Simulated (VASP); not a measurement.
BaTaCuO5:

```xyz
8
Lattice="3.8053 0.0000 0.0000 0.0000 3.8053 0.0000 0.0000 0.0000 9.1729" Properties=species:S:1:pos:R:3 pbc="T T T"
Ta    0.0000    0.0000    6.4980
Ba    1.9027    1.9027    0.2688
Cu    0.0000    0.0000    2.5253
O     0.0000    0.0000    8.3684
O     0.0000    1.9027    2.1618
O     1.9027    0.0000    2.1618
O     0.0000    1.9027    6.0872
O     1.9027    0.0000    6.0872
```

The cell comes from a database or a generator and needn't be the stable form of this composition.

* Program: VASP 6.6.1
* Task: single point
* Functional: PBE
* Potentials or basis: VASP PAW PBE potentials, release 64 (Ta_pv, Ba_sv, Cu, O)
* Cutoff: 520 eV
* k mesh: 7 × 7 × 3
* Occupations: fermi-dirac, width 0.05 eV
* Spin: no spin polarisation

On this cell: pressure -0.3 GPa; largest force 0.130 eV/Å; band gap on the k mesh none (metal or under the smearing width).

The same run follows on a disturbed copy (atoms moved at random, drawn with an rms of 0.05 Å):

```
Ta Ba Cu O
1.0
     3.80533    0.00000    0.00000
     0.00000    3.80533    0.00000
     0.00000    0.00000    9.17285
Ta Ba Cu O
1 1 1 5
Direct
  0.99980 0.99232 0.71204
  0.50447 0.50387 0.02879
  0.00944 0.99081 0.27525
  0.99999 0.99328 0.91152
  0.00165 0.49228 0.23984
  0.49737 0.00746 0.23662
  0.01202 0.49587 0.66602
  0.49296 0.99388 0.66659
```

Problem. What does the disturbed cell give?

Solution. The energy (extrapolated to zero smearing) moves by +8.2 meV/atom; pressure 0.7 GPa; largest force 1.397 eV/Å; band gap on the k mesh none (metal or under the smearing width).

Forces on the atoms (eV/Å):
```
Ta  -0.386  0.178 -1.330
Ba  -0.055 -0.103  0.332
Cu  -0.378  0.047  0.147
O   -0.010  0.046  1.185
O   -0.052  0.111 -0.326
O    0.449 -0.127 -0.256
O   -0.386 -0.207  0.140
O    0.817  0.056  0.108
```

Stress tensor (GPa, compression positive):
```
 0.32  0.02 -0.52
 0.02  0.01  0.03
-0.52  0.03  1.85
```

Caveats: the run has no spin polarisation; semilocal functionals often make such compounds metallic where correlation or magnetic order opens a gap, which also shifts bond lengths.

Cost: of two timed runs behind this (PBE single point; inputs of 8 atoms), the shorter took 2.4 min of wall time and the longer 9.1 min, on one MPI rank of Intel Xeon Platinum 8488C (Sapphire Rapids). Launch command: `mpirun -np 1 vasp_std > vasp.out`. The hosts were shared with other jobs, which can slow a run.
